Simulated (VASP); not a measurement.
# CdS (Greenockite) (P6_3mc) in VASP: further runs

CdS (Greenockite) is run at these levels: r2SCAN+D4, PBE, PBE+D3(BJ); tasks: single point.

All numbers are computed with VASP 6.6.1; they aren't measurements. Logs are shortened: lines on timing, memory, paths and dates and some standing lists are left out, and cuts for length are marked.

**The experiment to reproduce.**

“Isotope dependence of band-gap energy”, 2008, arxiv:0807.2152 quotes, for a bulk crystal of CdS: band gap 2.5809 ± 0.0002 eV.

The runs below are set against these values where they give the same quantity.

## Step 1: The cell of the first run

The structure is hexagonal, space group P6_3mc (No. 186). Conventional cell: a = 4.150 Å, b = 4.150 Å, c = 6.737 Å, α = 90.00°, β = 90.00°, γ = 120.00°. Within 3.3 Å of Cd (site symmetry 3m) lie 4 S at 2.54 Å. Within 3.3 Å of S (site symmetry 3m) lie 4 Cd at 2.54 Å.

## Step 2: Single point, r2SCAN+D4

File POSCAR:

```
CdS
1.0
    4.1500000025      0.0000000000      0.0000000000
   -2.0750000012      3.5940054279      0.0000000000
    0.0000000000      0.0000000000      6.7370000000
Cd S
2 2
Direct
    0.3333333333      0.6666666667     -0.0010526850
    0.6666666667      0.3333333333      0.4989473150
    0.3333333333      0.6666666667      0.3760526850
    0.6666666667      0.3333333333      0.8760526850
```

File INCAR.step1:

```
PREC = Accurate
ENCUT = 520
ISMEAR = 0
SIGMA = 0.01
LREAL = F
LASPH = T
NELM = 80
NBANDS = 26
GGA = PE
ALGO = Normal
EDIFF = 1E-4
LWAVE = T
LCHARG = F
```

File INCAR.step2:

```
PREC = Accurate
ENCUT = 520
EDIFF = 1E-6
ISMEAR = 0
SIGMA = 0.01
LREAL = F
LASPH = T
NELM = 80
ALGO = Normal
ISIF = 2
LWAVE = F
LCHARG = T
METAGGA = R2SCAN
LMIXTAU = T
IVDW = 13
VDW_S6 = 1.0
VDW_S8 = 0.6018749
VDW_A1 = 0.51559235
VDW_A2 = 5.77342911
LELF = T
LVHAR = T
NBANDS = 26
ISTART = 1
```

File KPOINTS:

```
Automatic mesh
0
Gamma
  12 12 4
```

Potentials or basis: VASP PAW PBE potentials, release 64 (Cd, S).

Launch:

```
cat potpaw_PBE.64/Cd/POTCAR potpaw_PBE.64/S/POTCAR > POTCAR
cp INCAR.step1 INCAR
mpirun -np 1 vasp_std > vasp.out
cp INCAR.step2 INCAR
mpirun -np 1 vasp_std > vasp.out
```

OUTCAR:

```text
PREC = Accurate
   ENCUT = 520
   EDIFF = 1E-6
   ISMEAR = 0
   LREAL = F
   LASPH = T
   NELM = 80
   ISIF = 2
   METAGGA = R2SCAN
   IVDW = 13
   ISTART = 1

 ion  position               nearest neighbor table
   1  0.333  0.667  0.999-   4 2.54   4 2.54   4 2.54   3 2.54
   2  0.667  0.333  0.499-   3 2.54   3 2.54   3 2.54   4 2.54
   3  0.333  0.667  0.376-   2 2.54   2 2.54   2 2.54   1 2.54
   4  0.667  0.333  0.876-   1 2.54   1 2.54   1 2.54   2 2.54

  LATTYP: Found a hexagonal cell.
 ALAT       =     4.1500000025
 C/A-ratio  =     1.6233734930

  Lattice vectors:

 A1 = (   4.1500000025,   0.0000000000,   0.0000000000)
 A2 = (  -2.0750000012,   3.5940054279,   0.0000000000)
 A3 = (   0.0000000000,   0.0000000000,   6.7370000000)

Analysis of symmetry for initial positions (statically):
=====================================================================
 Subroutine PRICEL returns:
 Original cell was already a primitive cell.

 Routine SETGRP: Setting up the symmetry group for a
 hexagonal supercell.

 Subroutine GETGRP returns: Found 12 space group operations
 (whereof  6 operations were pure point group operations)
 out of a pool of 24 trial point group operations.

The static configuration has the point symmetry C_3v.
 The point group associated with its full space group is C_6v.

Analysis of symmetry for dynamics (positions and initial velocities):
=====================================================================
 Subroutine PRICEL returns:
 Original cell was already a primitive cell.

 Routine SETGRP: Setting up the symmetry group for a
 hexagonal supercell.

 Subroutine GETGRP returns: Found 12 space group operations
 (whereof  6 operations were pure point group operations)
 out of a pool of 24 trial point group operations.

The dynamic configuration has the point symmetry C_3v.
 The point group associated with its full space group is C_6v.

 Subroutine INISYM returns: Found 12 space group operations
 (whereof  6 operations are pure point group operations),
 and found     1 'primitive' translations

----------------------------------------------------------------------------------------

                                     Primitive cell

  volume of cell :     100.4832

  direct lattice vectors                    reciprocal lattice vectors
     4.150000002  0.000000000  0.000000000     0.240963855  0.139120547  0.000000000
    -2.075000001  3.594005428  0.000000000     0.000000000  0.278241093  0.000000000
     0.000000000  0.000000000  6.737000000     0.000000000  0.000000000  0.148434021

  length of vectors
     4.150000002  4.150000003  6.737000000     0.278241093  0.278241093  0.148434021

  position of ions in fractional coordinates (direct lattice)
     0.333333333  0.666666667  0.998947315
     0.666666667  0.333333333  0.498947315
     0.333333333  0.666666667  0.376052685
     0.666666667  0.333333333  0.876052685

  ion indices of the primitive-cell ions
   primitive index   ion index
                 1           1
                 2           2
                 3           3
                 4           4

----------------------------------------------------------------------------------------

 KPOINTS: Automatic mesh

Automatic generation of k-mesh.
 Grid dimensions read from file:
 generate k-points for:   12   12    4

 Generating k-lattice:

  Cartesian coordinates                     Fractional coordinates (reciprocal lattice)
     0.020080321  0.011593379  0.000000000     0.083333333  0.000000000  0.000000000
     0.000000000  0.023186758  0.000000000     0.000000000  0.083333333  0.000000000
     0.000000000  0.000000000  0.037108505     0.000000000  0.000000000  0.250000000

  Length of vectors
     0.023186758  0.023186758  0.037108505

  Shift w.r.t. Gamma in fractional coordinates (k-lattice)
     0.000000000  0.000000000  0.000000000

 Subroutine IBZKPT returns following result:
 ===========================================

 Found     57 irreducible k-points:

 Following reciprocal coordinates:
            Coordinates               Weight
  0.000000  0.000000  0.000000      1.000000
  0.083333 -0.000000  0.000000      6.000000
  0.166667  0.000000  0.000000      6.000000
  0.250000  0.000000  0.000000      6.000000
  0.333333 -0.000000  0.000000      6.000000
  0.416667  0.000000  0.000000      6.000000
[... 16 lines left out ...]
  0.250000  0.000000  0.250000     12.000000
  0.333333 -0.000000  0.250000     12.000000
 [... further k-points ...]
   k-points           NKPTS =     57   k-points in BZ     NKDIM =     57   number of bands    NBANDS=     26
   number of dos      NEDOS =    301   number of ions     NIONS =      4
   total plane-waves  NPLWV =  51200
   dimension x,y,z NGX =    32 NGY =   32 NGZ =   50
   dimension x,y,z NGXF=    64 NGYF=   64 NGZF=  100
   ions per type =               2   2
   NGX,Y,Z   is equivalent  to a cutoff of  12.82, 12.82, 12.34 a.u.
   NGXF,Y,Z  is equivalent  to a cutoff of  25.64, 25.64, 24.68 a.u.
 SYSTEM =  unknown system
   PREC   = accura    normal or accurate (medium, high low for compatibility)
   ISTART =      1    job   : 0-new  1-cont  2-samecut
   ICHARG =      0    charge: 1-file 2-atom 10-const
   ISPIN  =      1    spin polarized calculation?
   LNONCOLLINEAR =      F non collinear calculations
   LSORBIT =      F    spin-orbit coupling
   LASPH  =      T    aspherical Exc in radial PAW
   ENCUT  =  520.0 eV  38.22 Ry    6.18 a.u.   7.72  7.72 12.53*2*pi/ulx,y,z
   NELM   =     80;   NELMIN=  2; NELMDL=  0     # of ELM steps
   EDIFF  = 0.1E-05   stopping-criterion for ELM
   LREAL  =      F    real-space projection
   EDIFFG = 0.1E-04   stopping-criterion for IOM
   NSW    =      0    number of steps for IOM
   IBRION =     -1    ionic relax: 0-MD 1-quasi-New 2-CG
   NFREE  =      0    steps in history (QN), initial steepest desc. (CG)
   ISIF   =      2    stress and relaxation
   ISYM   =      2    0-nonsym 1-usesym 2-fastsym
   POTIM  = 0.5000    time-step for ionic-motion
   TEBEG  =    0.0;   TEEND  =   0.0 temperature during run
   PSTRESS=    0.0 pullay stress
   NELECT =      36.0000    total number of electrons
   NUPDOWN=      -1.0000    fix difference up-down
   EMIN   =  10.00;   EMAX   =-10.00  energy-range for DOS
   EFERMI =   0.00;   METHOD = LEGACY
   ISMEAR =     0;   SIGMA  =   0.01  broadening in eV -4-tet -1-fermi 0-gaus
   EFERMI_NEDOS =   21; number of points for ismear=-14 and -15
   IALGO  =     38    algorithm
   IMIX   =      4    mixing-type and parameters
     AMIX     =   0.40;   BMIX     =  1.00
     AMIX_MAG =   1.60;   BMIX_MAG =  1.00
  volume/ion in A,a.u.               =      25.12       169.52
  Fermi-wavevector in a.u.,A,eV,Ry     =   1.162727  2.197236 18.394190  1.351935
  Thomas-Fermi vector in A             =   2.299285
   LORBIT       =      0    0 simple, 1 ext, 2 COOP (PROOUT), +10 PAW based schemes
   METAGGA = R2SCAN    functional components
   LHFCALC =     F    Hartree Fock is set to
   AEXX    =    0.0000 exact exchange contribution
   IVDW    =    13    specifies the selected vdW correction
   LEPSILON=     F    determine dielectric tensor
   LRPA    =     F    only Hartree local field effects (RPA)
 non-spin polarized calculation
 Gauss-broadening in eV      SIGMA  =   0.01
  energy-cutoff  :      520.00
  volume of cell :      100.48
 maximum number of plane-waves:      2731
 NGX is ok and might be reduce to    32
   NGX = 15   NGY = 15   NGZ = 25

 number of electron      35.9999998 magnetization

 Free energy of the ion-electron system (eV)
  ---------------------------------------------------
  ext. energy  EPLUGINS =         0.00000000
  ---------------------------------------------------
  free energy    TOTEN  =       -59.37777226 eV

  energy without entropy =      -59.37777226  energy(sigma->0) =      -59.37777226

 E-fermi :   0.9946     XC(G=0):  -9.6648

 val. band max:        0.9378276747   @ k =   0.0000   0.0000   0.0000
 cond. band min:       2.5946142662   @ k =   0.0000   0.0000   0.0000
 fundamental gap:      1.6567865915
 Fermi energy:         0.9945846931

 k-point     1 :       0.0000    0.0000    0.0000
  band No.  band energies     occupation
      1     -11.8596      2.00000
      2     -11.4348      2.00000
      3      -6.9585      2.00000
      4      -6.9540      2.00000
      5      -6.9540      2.00000
      6      -6.8650      2.00000
[... 18 lines left out ...]
     25       9.0664      0.00000
     26       9.0848      0.00000

 k-point     2 :       0.0833   -0.0000    0.0000
  band No.  band energies     occupation
      1     -11.8350      2.00000
      2     -11.4238      2.00000
      3      -6.9525      2.00000
      4      -6.9433      2.00000
      5      -6.9320      2.00000
      6      -6.8529      2.00000
[... 18 lines left out ...]
     25       9.0350      0.00000
     26       9.2248      0.00000

 k-point     3 :       0.1667    0.0000    0.0000
  band No.  band energies     occupation
      1     -11.7664      2.00000
      2     -11.3948      2.00000
      3      -6.9273      2.00000
      4      -6.9153      2.00000
      5      -6.8754      2.00000
      6      -6.8145      2.00000
[... 18 lines left out ...]
     25       8.9878      0.00000
     26       9.6619      0.00000

 k-point     4 :       0.2500    0.0000    0.0000
  band No.  band energies     occupation
      1     -11.6690      2.00000
      2     -11.3585      2.00000
      3      -6.8961      2.00000
      4      -6.8815      2.00000
      5      -6.7914      2.00000
      6      -6.7541      2.00000
[... 18 lines left out ...]
     25       9.4844      0.00000
     26       9.9272      0.00000
[... 496 lines left out ...]
      1     -11.7095      2.00000
      2     -11.4459      2.00000
      3      -6.9074      2.00000
      4      -6.9021      2.00000
      5      -6.8536      2.00000
      6      -6.8276      2.00000
[... 18 lines left out ...]
     25       9.0856      0.00000
     26       9.3354      0.00000

 k-point    23 :       0.2500    0.0000    0.2500
  band No.  band energies     occupation
      1     -11.6201      2.00000
      2     -11.3998      2.00000
      3      -6.8810      2.00000
      4      -6.8639      2.00000
      5      -6.8017      2.00000
      6      -6.7737      2.00000
[... 18 lines left out ...]
     25       9.2191      0.00000
     26       9.9440      0.00000

 k-point    24 :       0.3333   -0.0000    0.2500
  band No.  band energies     occupation
      1     -11.5262      2.00000
      2     -11.3581      2.00000
      3      -6.8629      2.00000
      4      -6.8313      2.00000
      5      -6.7555      2.00000
      6      -6.7209      2.00000
[... 18 lines left out ...]
     25       9.3388      0.00000
     26      10.6181      0.00000

 [... further k-points ...]

------------------------ aborting loop because EDIFF is reached ----------------------------------------

  DFT-D4 for vdW energy calculation

  Edisp (eV):   -0.46704

  FORCE on cell =-STRESS in cart. coord.  units (eV):
  Direction    XX          YY          ZZ          XY          YZ          ZX
  --------------------------------------------------------------------------------------
  -------------------------------------------------------------------------------------
  Total       0.17569     0.17569     0.21952     0.00000     0.00000     0.00000
  in kB       2.80130     2.80130     3.50017     0.00000     0.00000     0.00000
  external pressure =        3.03 kB  Pullay stress =        0.00 kB

 VOLUME and BASIS-vectors are now :
 -----------------------------------------------------------------------------
  energy-cutoff  :      520.00
  volume of cell :      100.48
      direct lattice vectors                 reciprocal lattice vectors
     4.150000002  0.000000000  0.000000000     0.240963855  0.139120547  0.000000000
    -2.075000001  3.594005428  0.000000000     0.000000000  0.278241093  0.000000000
     0.000000000  0.000000000  6.737000000     0.000000000  0.000000000  0.148434021

 POSITION                                       TOTAL-FORCE (eV/Angst)
 -----------------------------------------------------------------------------------
     -0.00000      2.39600      6.72991        -0.000000     -0.000000     -0.001424
      2.07500      1.19800      3.36141         0.000000     -0.000000     -0.001424
     -0.00000      2.39600      2.53347         0.000000      0.000000      0.001424
      2.07500      1.19800      5.90197         0.000000      0.000000      0.001424
 -----------------------------------------------------------------------------------
    total drift:                               -0.000000     -0.000000     -0.007373

  FREE ENERGIE OF THE ION-ELECTRON SYSTEM (eV)
  ---------------------------------------------------
  free  energy   TOTEN  =       -59.8448142208 eV

  energy  without entropy=      -59.8448142208  energy(sigma->0) =      -59.84481422
```

Run time: 5.2 min. Hardware: 1 thread of AMD EPYC 9R45 (Zen 5), shared host; peak memory 0.27 GiB.

Results:

* Free energy: -59.8448 eV
* Pressure: 0.3 GPa
* Band gap on the k mesh: 1.66 eV, direct
* Dispersion energy per atom: -0.117 eV

Caveat: the PAW data sets were made with another functional, which shifts forces and pressure a little.

## Step 3: Single point, PBE (volume changed by -8%)

File INCAR:

```
SYSTEM = CdS
PREC     = Accurate       ! precision mode
ENCUT    = 520            ! plane-wave cutoff, eV
EDIFF    = 1E-6           ! SCF threshold, eV
ISMEAR   = 0              ! smearing method
SIGMA    = 0.01           ! smearing width, eV
LREAL    = .FALSE.        ! projectors in reciprocal space
LASPH    = .TRUE.         ! aspherical terms in the spheres
NELM     = 60             ! most SCF steps
ALGO     = Normal         ! electronic algorithm
ISIF     = 2              ! what is computed and relaxed
LWAVE    = .FALSE.        ! write WAVECAR
LCHARG   = .FALSE.        ! write CHGCAR
GGA      = PE             ! functional
NBANDS   = 26             ! bands
```

File KPOINTS:

```
Automatic mesh
0
G
  12 12 4
  0 0 0
```

File POSCAR:

```
CdS
1.0
    4.0362436312      0.0000000000      0.0000000000
   -2.0181218156      3.4954895205      0.0000000000
    0.0000000000      0.0000000000      6.5523309222
Cd S
2 2
Direct
    0.3333333333      0.6666666667     -0.0009919574
    0.6666666667      0.3333333333      0.4990080426
    0.3333333333      0.6666666667      0.3759919574
    0.6666666667      0.3333333333      0.8759919574
```

Potentials or basis: VASP PAW PBE potentials, release 64 (Cd, S).

Launch:

```
cat potpaw_PBE.64/Cd/POTCAR potpaw_PBE.64/S/POTCAR > POTCAR
mpirun -np 1 vasp_std > vasp.out
```

It took 91 s on 1 thread of AMD EPYC 7R43 (Zen 3), shared host; peak memory 0.22 GiB.

It converged, with:

* Free energy: -11.9973 eV
* Pressure: 8.8 GPa
* Band gap on the k mesh: 1.40 eV, direct

Stress tensor (GPa, compression positive):
```
8.77 0.00 0.00
0.00 8.77 0.00
0.00 0.00 8.94
```

Levels at points of the mesh, in eV from the valence-band top:
| k point | band 15 | band 16 | band 17 | band 18 | band 19 | band 20 | band 21 | band 22 |
| --- | --- | --- | --- | --- | --- | --- | --- | --- |
| (0.00, 0.00, 0.00) | -0.87 | -0.05 | 0.00 | 0.00 | 1.40 | 2.87 | 6.45 | 6.45 |
| (0.50, 0.00, 0.00) | -2.99 | -2.15 | -1.48 | -0.87 | 3.86 | 3.89 | 5.07 | 6.69 |
| (0.00, 0.00, 0.50) | -0.45 | -0.45 | -0.45 | -0.45 | 3.01 | 3.01 | 6.28 | 6.28 |
| (0.50, 0.00, 0.50) | -1.55 | -1.55 | -1.50 | -1.50 | 3.52 | 3.52 | 5.41 | 5.41 |

(Part 1 of 2 ends here.)
